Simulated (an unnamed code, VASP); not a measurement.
# ZrS3 (ZrS3 monolayer (from P2_1/m)): VASP beside the unnamed code, part 2 of 2

One calculation is typed for both programs; each brings its own data sets. How far apart do they land? Of the first pair: The structure shown is the start of the unnamed-code relaxation below; VASP solves that cell, so the two are compared at the walk's first step.

VASP 6.6.1 and the unnamed code.

So far: Starting point; the unnamed code: relaxation, PBE; VASP: single point, PBE, start cell, pair 1.

### 4. Differences

Known differences besides the potentials themselves: the unnamed code cuts the interaction across the vacuum, VASP repeats the sheet with a dipole correction (LDIPOL); the cutoff is 420 eV in the unnamed code and 400 eV in VASP. Total energies have different zeros and are not compared.

Forces (eV/Å; atoms numbered as in POSCAR):

```
atom        unnamed x, y, z           VASP x, y, z
 Zr1   -0.004, 0.000, 0.049   -0.004, 0.000, 0.048
 Zr2   0.004, 0.000, -0.049   0.004, 0.000, -0.048
  S3   -0.400, 0.000, 0.040   -0.261, 0.000, 0.042
  S4   0.400, 0.000, -0.040   0.261, 0.000, -0.042
  S5   -0.001, 0.000, 0.058   -0.001, 0.000, 0.059
  S6   0.001, 0.000, -0.058   0.001, 0.000, -0.059
  S7  -0.397, 0.000, -0.040  -0.258, 0.000, -0.043
  S8    0.397, 0.000, 0.040    0.258, 0.000, 0.043
```

The forces differ by 57 meV/Å r.m.s., which is 51.8 % of the r.m.s. force of 0.110 eV/Å (both taken over all components). Where the cell holds vacuum, a pressure given here is an average over it and none of the material.

### 5. The unnamed code: relaxation, PBE

This run makes the geometry at which the two programs are then compared.

The structure compared here is the end of the unnamed-code relaxation.

This is the run of step 2 again, met here at its other cell.

### 6. VASP: single point, PBE, relaxed cell, pair 2

The same cell, functional, mesh and smearing now go to VASP, with its own data sets.

Contents of INCAR:

```
SYSTEM = ZrS3
PREC = Accurate
ENCUT = 400
EDIFF = 1E-06
NELM = 120
ISMEAR = -1
SIGMA = 0.02
LREAL = .FALSE.
ALGO = Normal
GGA = PE
NBANDS = 38
LASPH = .TRUE.
LORBIT = 11
LWAVE = .FALSE.
LCHARG = .FALSE.
ISIF = 2
LDIPOL = .TRUE.
IDIPOL = 3
DIPOL = 0.5 0.5 0.42
LVHAR = .TRUE.
GGA_COMPAT = .FALSE.
EFERMI = MIDGAP
NELMDL = -8
KPAR = 2
```

Contents of POSCAR:

```
ZrS3
1.0
    5.1931063181      0.0000000000      0.0000000000
    0.0000000000      3.6512639001      0.0000000000
    0.0000000000      0.0000000000     35.6240265114
Zr S
2 6
Direct
    0.9999327322      0.0000000000      0.3809947502
    0.4999283678      0.5000000000      0.4586635908
    0.2993957478      0.0000000000      0.5027891969
    0.2004653522      0.5000000000      0.3368691441
    0.9999448049      0.5000000000      0.4335112418
    0.4999162951      0.0000000000      0.4061470992
    0.7992184108      0.5000000000      0.3368949576
    0.7006426892      0.0000000000      0.5027633834
```

Contents of KPOINTS:

```
Automatic mesh
0
Gamma
7 9 1
0 0 0
```

Potentials, in the order of the species: Zr_sv and S (PBE family, release 64).

Started as:

```sh
> mpirun -np 2 vasp_std
```

Numbers of over 12 decimals in the logs are rounded to 6 here.

The program printed:

```text
[... set-up lines as in an earlier step ...]
 entering main loop
       N       E                     dE             d eps       ncg     rms          rms(c)
DAV:   1     0.526937778828E+03    0.52694E+03   -0.21377E+04  1808   0.979E+02
DAV:   2     0.195728035870E+02   -0.50736E+03   -0.49640E+03  2212   0.259E+02
DAV:   3    -0.509180897031E+02   -0.70491E+02   -0.70187E+02  2020   0.965E+01
DAV:   4    -0.551495751265E+02   -0.42315E+01   -0.42174E+01  2552   0.215E+01
[...]
DAV:  25    -0.516270673719E+02   -0.28052E-05   -0.47962E-08  1152   0.642E-04    0.329E-04
DAV:  26    -0.516270712023E+02   -0.38304E-05   -0.91864E-08  1212   0.683E-04    0.342E-04
DAV:  27    -0.516270714492E+02   -0.24682E-06   -0.75153E-09  1018   0.279E-04
   1 F= -.51627071E+02 E0= -.51627071E+02  d E =-.726699E-14
```

Parts of OUTCAR (step 6):

```text
  Total       -0.5502768     -0.1198023     -0.0112026      0.0000000      0.0000000     -0.0014929
  in kB       -1.3052039     -0.2841595     -0.0265714      0.0000000      0.0000000     -0.0035410
  external PRESSURE =      -0.5386449 kB  Pullay stress =       0.0000000 kB

 POSITION                                       TOTAL-FORCE (eV/Angst)
 -----------------------------------------------------------------------------------
      5.19276      0.00000     13.57257        -0.000558      0.000000     -0.003272
      2.59618      1.82563     16.33944         0.000558      0.000000      0.003272
      1.55479      0.00000     17.91138         0.127815      0.000000      0.005879
      1.04104      1.82563     12.00064        -0.127815      0.000000     -0.005879
      5.19282      1.82563     15.44342        -0.000282      0.000000      0.003156
      2.59612      0.00000     14.46860         0.000282      0.000000     -0.003156
      4.15043      1.82563     12.00155         0.128340      0.000000     -0.006719
      3.63851      0.00000     17.91046        -0.128340      0.000000      0.006719
 -----------------------------------------------------------------------------------
    total drift:                                0.000001      0.000000      0.000023

  FREE ENERGIE OF THE ION-ELECTRON SYSTEM (eV)
  ---------------------------------------------------
  free  energy   TOTEN  =       -51.6270714492 eV

  energy  without entropy=      -51.6270714492  energy(sigma->0) =      -51.62707145

[... 1 part as in an earlier step ...]

[... 2 further parts left out ...]
[key lines of the parts left out:]
E-fermi :  -2.6783
```

### 7. Differences

The two programs side by side:

```
              quantity  unnamed  VASP  difference
gap on the k mesh (eV)   1.206  1.209      -0.003
```

Forces (eV/Å; atoms numbered as in POSCAR):

```
atom        unnamed x, y, z           VASP x, y, z
 Zr1  -0.001, 0.000, -0.002  -0.001, 0.000, -0.003
 Zr2    0.001, 0.000, 0.002    0.001, 0.000, 0.003
  S3    0.003, 0.000, 0.003    0.128, 0.000, 0.006
  S4  -0.003, 0.000, -0.003  -0.128, 0.000, -0.006
  S5    0.000, 0.000, 0.003    0.000, 0.000, 0.003
  S6   0.000, 0.000, -0.003   0.000, 0.000, -0.003
  S7   0.003, 0.000, -0.004   0.128, 0.000, -0.007
  S8   -0.003, 0.000, 0.004   -0.128, 0.000, 0.007
```

The forces differ by 51 meV/Å r.m.s., where the r.m.s. force is 0.002 eV/Å in the unnamed code and 0.052 eV/Å in VASP: the atoms lie near their places of rest in the unnamed code, so a percentage would say little (all taken over all components). A gap on the mesh is an upper bound, since the band edges may lie between its points. Where the cell holds vacuum, a pressure given here is an average over it and none of the material.

### 8. Results

```
r.m.s. force difference (single point, PBE, start cell, pair 1)   : 57 meV/Å
r.m.s. force difference (single point, PBE, relaxed cell, pair 2) : 51 meV/Å
```

**Reading.** The r.m.s. force difference is 57 meV/Å (single point, PBE, start cell, pair 1), beyond the 12 meV/Å picked in this series as the mark of a large difference. What causes the difference of the single point, PBE, start cell, pair 1 pair stays open here. What causes the difference of the single point, PBE, relaxed cell, pair 2 pair stays open here. How closely two codes agree says nothing of how well the functional describes the real material.

[Lines on the potential files, build, host, timing and source positions are cut from VASP's logs without a mark.]

[Logs are printed without paths, hosts, clocks, repeated set-up lines and the standing remarks that a program may print on its own settings, such as how far it seeks lower states.]

[Hosts, paths, dates, database ids (printed as entryN), source tags and the programs' standing remarks are cut or masked in the printed files.]

[VASP runs that did not converge can be left out without a line of their own.]
